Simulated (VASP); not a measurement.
# Lu2FeS4 (Fd-3m) in VASP: single point with r2SCAN

Aim: the single point of Lu2FeS4 with r2SCAN.

Everything below comes from runs of VASP 6.6.1. Logs are shortened: lines on timing, memory, paths and dates and some standing lists are left out, and cuts for length are marked.

## 1. The cell of the first run

The structure is cubic, space group Fd-3m (No. 227). The conventional cell has a = 10.807 Å, b = 10.807 Å, c = 10.807 Å, α = 90.00°, β = 90.00°, γ = 90.00°. Within 3.5 Å of Lu (site symmetry -3m) lie 6 S at 2.69 Å. Within 3.1 Å of Fe (site symmetry -43m) lie 4 S at 2.36 Å. S (site symmetry 3m) has 1 Fe at 2.36 Å and 3 Lu at 2.69 Å within 3.1 Å.

## 2. Single point, r2SCAN

Contents of POSCAR:

```
Lu2FeS4
1.0
    0.0000000000      5.4035000000      5.4035000000
    5.4035000000      0.0000000000      5.4035000000
    5.4035000000      5.4035000000      0.0000000000
Lu Fe S
4 2 8
Direct
    0.6250000000      0.6250000000      0.6250000000
    0.1250000000      0.6250000000      0.6250000000
    0.6250000000      0.6250000000      0.1250000000
    0.6250000000      0.1250000000      0.6250000000
    0.0000000000      0.0000000000      0.0000000000
    0.2500000000      0.2500000000      0.2500000000
    0.3760000000      0.3760000000      0.3760000000
    0.3780000000      0.8740000000      0.8740000000
    0.3760000000      0.3760000000      0.8720000000
    0.8740000000      0.3780000000      0.8740000000
    0.8720000000      0.3760000000      0.3760000000
    0.8740000000      0.8740000000      0.8740000000
    0.3760000000      0.8720000000      0.3760000000
    0.8740000000      0.8740000000      0.3780000000
```

Contents of INCAR.step1:

```
SYSTEM = Lu2FeS4
PREC = Accurate ; ENCUT = 520
ISMEAR = -1 ; SIGMA = 0.05
LREAL = .False. ; LASPH = .True.
NELM = 80 ; NBANDS = 95
GGA = PE ; ALGO = Normal
EDIFF = 1E-4 ; LWAVE = .True.
LCHARG = .False.
```

Contents of INCAR.step2:

```
SYSTEM = Lu2FeS4
PREC = Accurate ; ENCUT = 520
EDIFF = 1E-6 ; ISMEAR = -1
SIGMA = 0.05 ; LREAL = .False.
LASPH = .True. ; NELM = 80
ALGO = Normal ; ISIF = 2
LWAVE = .False. ; LCHARG = .True.
METAGGA = R2SCAN ; LMIXTAU = .True.
LELF = .True. ; LVHAR = .True.
NBANDS = 95 ; ISTART = 1
```

Contents of KPOINTS:

```
regular mesh
0
Gamma
  5 5 5
  0 0 0
```

Potentials or basis: VASP PAW PBE potentials, release 64 (Lu, Fe, S).

Launch:

```bash
$ cat potpaw_PBE.64/Lu/POTCAR potpaw_PBE.64/Fe/POTCAR potpaw_PBE.64/S/POTCAR > POTCAR
$ cp INCAR.step1 INCAR
$ mpirun -np 1 vasp_std > vasp.out
$ cp INCAR.step2 INCAR
$ mpirun -np 1 vasp_std > vasp.out
```

OUTCAR:

```text
SYSTEM = Lu2FeS4
   PREC = Accurate
   ENCUT = 520
   EDIFF = 1E-6
   ISMEAR = -1
   LREAL = .False.
   LASPH = .True.
   NELM = 80
   ISIF = 2
   METAGGA = R2SCAN
   ISTART = 1

 ion  position               nearest neighbor table
   1  0.625  0.625  0.625-   8 2.69  10 2.69  11 2.69  13 2.69   9 2.69  14 2.69
   2  0.125  0.625  0.625-   9 2.69  10 2.69  13 2.69  14 2.69   7 2.69  12 2.69
   3  0.625  0.625  0.125-   8 2.69  10 2.69  11 2.69  13 2.69  12 2.69   7 2.69
   4  0.625  0.125  0.625-   8 2.69   9 2.69  11 2.69  14 2.69  12 2.69   7 2.69
   5  0.000  0.000  0.000-  12 2.36  10 2.36   8 2.36  14 2.36
   6  0.250  0.250  0.250-   7 2.36   9 2.36  11 2.36  13 2.36
   7  0.376  0.376  0.376-   6 2.36   3 2.69   4 2.69   2 2.69
   8  0.378  0.874  0.874-   5 2.36   4 2.69   3 2.69   1 2.69
   9  0.376  0.376  0.872-   6 2.36   4 2.69   2 2.69   1 2.69
  10  0.874  0.378  0.874-   5 2.36   3 2.69   2 2.69   1 2.69
  11  0.872  0.376  0.376-   6 2.36   4 2.69   3 2.69   1 2.69
  12  0.874  0.874  0.874-   5 2.36   3 2.69   4 2.69   2 2.69
  13  0.376  0.872  0.376-   6 2.36   3 2.69   2 2.69   1 2.69
  14  0.874  0.874  0.378-   5 2.36   4 2.69   2 2.69   1 2.69

  LATTYP: Found a face centered cubic cell.
 ALAT       =    10.8070000000

  Lattice vectors:

 A1 = (   0.0000000000,   5.4035000000,   5.4035000000)
 A2 = (   5.4035000000,   0.0000000000,   5.4035000000)
 A3 = (   5.4035000000,   5.4035000000,   0.0000000000)

Analysis of symmetry for initial positions (statically):
=====================================================================
 Subroutine PRICEL returns:
 Original cell was already a primitive cell.

 Routine SETGRP: Setting up the symmetry group for a
 face centered cubic supercell.

 Subroutine GETGRP returns: Found 48 space group operations
 (whereof 24 operations were pure point group operations)
 out of a pool of 48 trial point group operations.

The static configuration has the point symmetry T_d .
 The point group associated with its full space group is O_h .

Analysis of symmetry for dynamics (positions and initial velocities):
=====================================================================
 Subroutine PRICEL returns:
 Original cell was already a primitive cell.

 Routine SETGRP: Setting up the symmetry group for a
 face centered cubic supercell.

 Subroutine GETGRP returns: Found 48 space group operations
 (whereof 24 operations were pure point group operations)
 out of a pool of 48 trial point group operations.

The dynamic configuration has the point symmetry T_d .
 The point group associated with its full space group is O_h .

 Subroutine INISYM returns: Found 48 space group operations
 (whereof 24 operations are pure point group operations),
 and found     1 'primitive' translations

----------------------------------------------------------------------------------------

                                     Primitive cell

  volume of cell :     315.5408

  direct lattice vectors                    reciprocal lattice vectors
     0.000000000  5.403500000  5.403500000    -0.092532618  0.092532618  0.092532618
     5.403500000  0.000000000  5.403500000     0.092532618 -0.092532618  0.092532618
     5.403500000  5.403500000  0.000000000     0.092532618  0.092532618 -0.092532618

  length of vectors
     7.641702984  7.641702984  7.641702984     0.160271195  0.160271195  0.160271195

  position of ions in fractional coordinates (direct lattice)
     0.625000000  0.625000000  0.625000000
     0.125000000  0.625000000  0.625000000
     0.625000000  0.625000000  0.125000000
     0.625000000  0.125000000  0.625000000
     0.000000000  0.000000000  0.000000000
     0.250000000  0.250000000  0.250000000
     0.376000000  0.376000000  0.376000000
     0.378000000  0.874000000  0.874000000
     0.376000000  0.376000000  0.872000000
     0.874000000  0.378000000  0.874000000
     0.872000000  0.376000000  0.376000000
     0.874000000  0.874000000  0.874000000
     0.376000000  0.872000000  0.376000000
     0.874000000  0.874000000  0.378000000

  ion indices of the primitive-cell ions
   primitive index   ion index
                 1           1
                 2           2
                 3           3
                 4           4
                 5           5
                 6           6
                 7           7
                 8           8
                 9           9
                10          10
                11          11
                12          12
                13          13
                14          14

----------------------------------------------------------------------------------------

 KPOINTS: regular mesh

Automatic generation of k-mesh.
 Grid dimensions read from file:
 generate k-points for:    5    5    5

 Generating k-lattice:

  Cartesian coordinates                     Fractional coordinates (reciprocal lattice)
    -0.018506524  0.018506524  0.018506524     0.200000000  0.000000000  0.000000000
     0.018506524 -0.018506524  0.018506524     0.000000000  0.200000000  0.000000000
     0.018506524  0.018506524 -0.018506524     0.000000000  0.000000000  0.200000000

  Length of vectors
     0.032054239  0.032054239  0.032054239

  Shift w.r.t. Gamma in fractional coordinates (k-lattice)
     0.000000000  0.000000000  0.000000000

 Subroutine IBZKPT returns following result:
 ===========================================

 Found     10 irreducible k-points:

 Following reciprocal coordinates:
            Coordinates               Weight
  0.000000  0.000000  0.000000      1.000000
  0.200000  0.000000  0.000000      8.000000
  0.400000  0.000000  0.000000      8.000000
  0.200000  0.200000  0.000000      6.000000
  0.400000  0.200000  0.000000     24.000000
 -0.400000  0.200000  0.000000     24.000000
 -0.200000  0.200000  0.000000     12.000000
  0.400000  0.400000  0.000000      6.000000
 -0.400000  0.400000  0.000000     12.000000
 -0.400000  0.400000  0.200000     24.000000
   k-points           NKPTS =     10   k-points in BZ     NKDIM =     10   number of bands    NBANDS=     95
   number of dos      NEDOS =    301   number of ions     NIONS =     14
   total plane-waves  NPLWV = 216000
   dimension x,y,z NGX =    60 NGY =   60 NGZ =   60
   dimension x,y,z NGXF=   120 NGYF=  120 NGZF=  120
   ions per type =               4   2   8
   NGX,Y,Z   is equivalent  to a cutoff of  13.05, 13.05, 13.05 a.u.
   NGXF,Y,Z  is equivalent  to a cutoff of  26.11, 26.11, 26.11 a.u.
 SYSTEM =  Lu2FeS4
   PREC   = accura    normal or accurate (medium, high low for compatibility)
   ISTART =      1    job   : 0-new  1-cont  2-samecut
   ICHARG =      0    charge: 1-file 2-atom 10-const
   ISPIN  =      1    spin polarized calculation?
   LNONCOLLINEAR =      F non collinear calculations
   LSORBIT =      F    spin-orbit coupling
   LASPH  =      T    aspherical Exc in radial PAW
   ENCUT  =  520.0 eV  38.22 Ry    6.18 a.u.  14.21 14.21 14.21*2*pi/ulx,y,z
   NELM   =     80;   NELMIN=  2; NELMDL=  0     # of ELM steps
   EDIFF  = 0.1E-05   stopping-criterion for ELM
   LREAL  =      F    real-space projection
   EDIFFG = 0.1E-04   stopping-criterion for IOM
   NSW    =      0    number of steps for IOM
   IBRION =     -1    ionic relax: 0-MD 1-quasi-New 2-CG
   NFREE  =      0    steps in history (QN), initial steepest desc. (CG)
   ISIF   =      2    stress and relaxation
   ISYM   =      2    0-nonsym 1-usesym 2-fastsym
   POTIM  = 0.5000    time-step for ionic-motion
   TEBEG  =    0.0;   TEEND  =   0.0 temperature during run
   PSTRESS=    0.0 pullay stress
   NELECT =     164.0000    total number of electrons
   NUPDOWN=      -1.0000    fix difference up-down
   EMIN   =  10.00;   EMAX   =-10.00  energy-range for DOS
   EFERMI =   0.00;   METHOD = LEGACY
   ISMEAR =    -1;   SIGMA  =   0.05  broadening in eV -4-tet -1-fermi 0-gaus
   EFERMI_NEDOS =   21; number of points for ismear=-14 and -15
   IALGO  =     38    algorithm
   IMIX   =      4    mixing-type and parameters
     AMIX     =   0.40;   BMIX     =  1.00
     AMIX_MAG =   1.60;   BMIX_MAG =  1.00
  volume/ion in A,a.u.               =      22.54       152.10
  Fermi-wavevector in a.u.,A,eV,Ry     =   1.316248  2.487347 23.572203  1.732508
  Thomas-Fermi vector in A             =   2.446373
   LORBIT       =      0    0 simple, 1 ext, 2 COOP (PROOUT), +10 PAW based schemes
   METAGGA = R2SCAN    functional components
   LHFCALC =     F    Hartree Fock is set to
   AEXX    =    0.0000 exact exchange contribution
   IVDW    =     0    specifies the selected vdW correction
   LEPSILON=     F    determine dielectric tensor
   LRPA    =     F    only Hartree local field effects (RPA)
 non-spin polarized calculation
  energy-cutoff  :      520.00
  volume of cell :      315.54
 maximum number of plane-waves:      8517
 NGX is ok and might be reduce to    60
   NGX = 29   NGY = 29   NGZ = 29

 number of electron     164.0000021 magnetization

 Free energy of the ion-electron system (eV)
  ---------------------------------------------------
  ext. energy  EPLUGINS =         0.00000000
  ---------------------------------------------------
  free energy    TOTEN  =      -264.41261497 eV

  energy without entropy =     -264.26966633  energy(sigma->0) =     -264.34114065

 E-fermi :   3.2360     XC(G=0): -10.4363

 val. band max:        3.2272975978   @ k =  -0.2000   0.2000   0.0000
 cond. band min:       3.2377371995   @ k =   0.2000   0.0000   0.0000
 fundamental gap:      0.0104396017
 Fermi energy:         3.2359986301

 k-point     1 :       0.0000    0.0000    0.0000
  band No.  band energies     occupation
      1     -54.6460      2.00000
      2     -54.6406      2.00000
      3     -54.6406      2.00000
      4     -54.6406      2.00000
      5     -24.8680      2.00000
      6     -24.7457      2.00000
[... 86 lines left out ...]
     93       6.9717      0.00000
     94       7.0575      0.00000

 k-point     2 :       0.2000    0.0000    0.0000
  band No.  band energies     occupation
      1     -54.6456      2.00000
      2     -54.6410      2.00000
      3     -54.6406      2.00000
      4     -54.6406      2.00000
      5     -24.8564      2.00000
      6     -24.7444      2.00000
[... 765 lines left out ...]
     93       7.2736      0.00000
     94       7.4140      0.00000

 k-point    10 :      -0.4000    0.4000    0.2000
  band No.  band energies     occupation
      1     -54.6439      2.00000
      2     -54.6426      2.00000
      3     -54.6406      2.00000
      4     -54.6406      2.00000
      5     -24.8074      2.00000
      6     -24.7690      2.00000
[... 86 lines left out ...]
     93       7.0997      0.00000
     94       7.3481      0.00000
 [bands above 94 left out]

------------------------ aborting loop because EDIFF is reached ----------------------------------------

  FORCE on cell =-STRESS in cart. coord.  units (eV):
  Direction    XX          YY          ZZ          XY          YZ          ZX
  --------------------------------------------------------------------------------------
  -------------------------------------------------------------------------------------
  Total       -7.6015621     -7.6015621     -7.6015621      0.0000000      0.0000000     -0.0000000
  in kB      -38.5973927    -38.5973927    -38.5973927      0.0000000      0.0000000     -0.0000000
  external PRESSURE =     -38.5973927 kB  Pullay stress =       0.0000000 kB

 VOLUME and BASIS-vectors are now :
 -----------------------------------------------------------------------------
  energy-cutoff  :      520.00
  volume of cell :      315.54
      direct lattice vectors                 reciprocal lattice vectors
     0.000000000  5.403500000  5.403500000    -0.092532618  0.092532618  0.092532618
     5.403500000  0.000000000  5.403500000     0.092532618 -0.092532618  0.092532618
     5.403500000  5.403500000  0.000000000     0.092532618  0.092532618 -0.092532618

 POSITION                                       TOTAL-FORCE (eV/Angst)
 -----------------------------------------------------------------------------------
      6.75438      6.75438      6.75438        -0.000000     -0.000000     -0.000000
      6.75438      4.05262      4.05262        -0.000000     -0.000000     -0.000000
      4.05262      4.05262      6.75438        -0.000000     -0.000000     -0.000000
      4.05262      6.75438      4.05262        -0.000000     -0.000000     -0.000000
      0.00000      0.00000      0.00000        -0.000000     -0.000000     -0.000000
      2.70175      2.70175      2.70175        -0.000000     -0.000000     -0.000000
      4.06343      4.06343      4.06343        -0.305015     -0.305015     -0.305015
      9.44532      6.76518      6.76518         0.305015     -0.305015     -0.305015
      6.74357      6.74357      4.06343         0.305015      0.305015     -0.305015
      6.76518      9.44532      6.76518        -0.305015      0.305015     -0.305015
      4.06343      6.74357      6.74357        -0.305015      0.305015      0.305015
      9.44532      9.44532      9.44532         0.305015      0.305015      0.305015
      6.74357      4.06343      6.74357         0.305015     -0.305015      0.305015
      6.76518      6.76518      9.44532        -0.305015     -0.305015      0.305015
 -----------------------------------------------------------------------------------
    total drift:                                0.000000      0.000000      0.000000

  FREE ENERGIE OF THE ION-ELECTRON SYSTEM (eV)
  ---------------------------------------------------
  free  energy   TOTEN  =      -264.4126149736 eV

  energy  without entropy=     -264.2696663280  energy(sigma->0) =     -264.34114065
```

Run time: 73 min. Hardware: 1 thread of Intel Xeon 8259CL, shared host; peak memory 0.7 GiB.

What came out:

| Quantity | Value |
| --- | --- |
| Free energy | -264.4126 eV |
| Pressure | -3.9 GPa |
| Largest force | 0.528 eV/Å |
| Band gap on the k mesh | zero (bands 82 and 83 overlap by 0.06 eV) |

Forces in eV/Å, atoms in the order of the input:
```
Lu   0.000  0.000  0.000
Lu   0.000  0.000  0.000
Lu   0.000  0.000  0.000
Lu   0.000  0.000  0.000
Fe   0.000  0.000  0.000
Fe   0.000  0.000  0.000
S   -0.305 -0.305 -0.305
S    0.305 -0.305 -0.305
S    0.305  0.305 -0.305
S   -0.305  0.305 -0.305
S   -0.305  0.305  0.305
S    0.305  0.305  0.305
S    0.305 -0.305  0.305
S   -0.305 -0.305  0.305
```

Caveat: the cell stands under tension; the PAW data sets were made with another functional, which shifts forces and pressure a little; spin-orbit coupling is left out, which moves the levels of the heavy elements; the run has no spin polarisation.
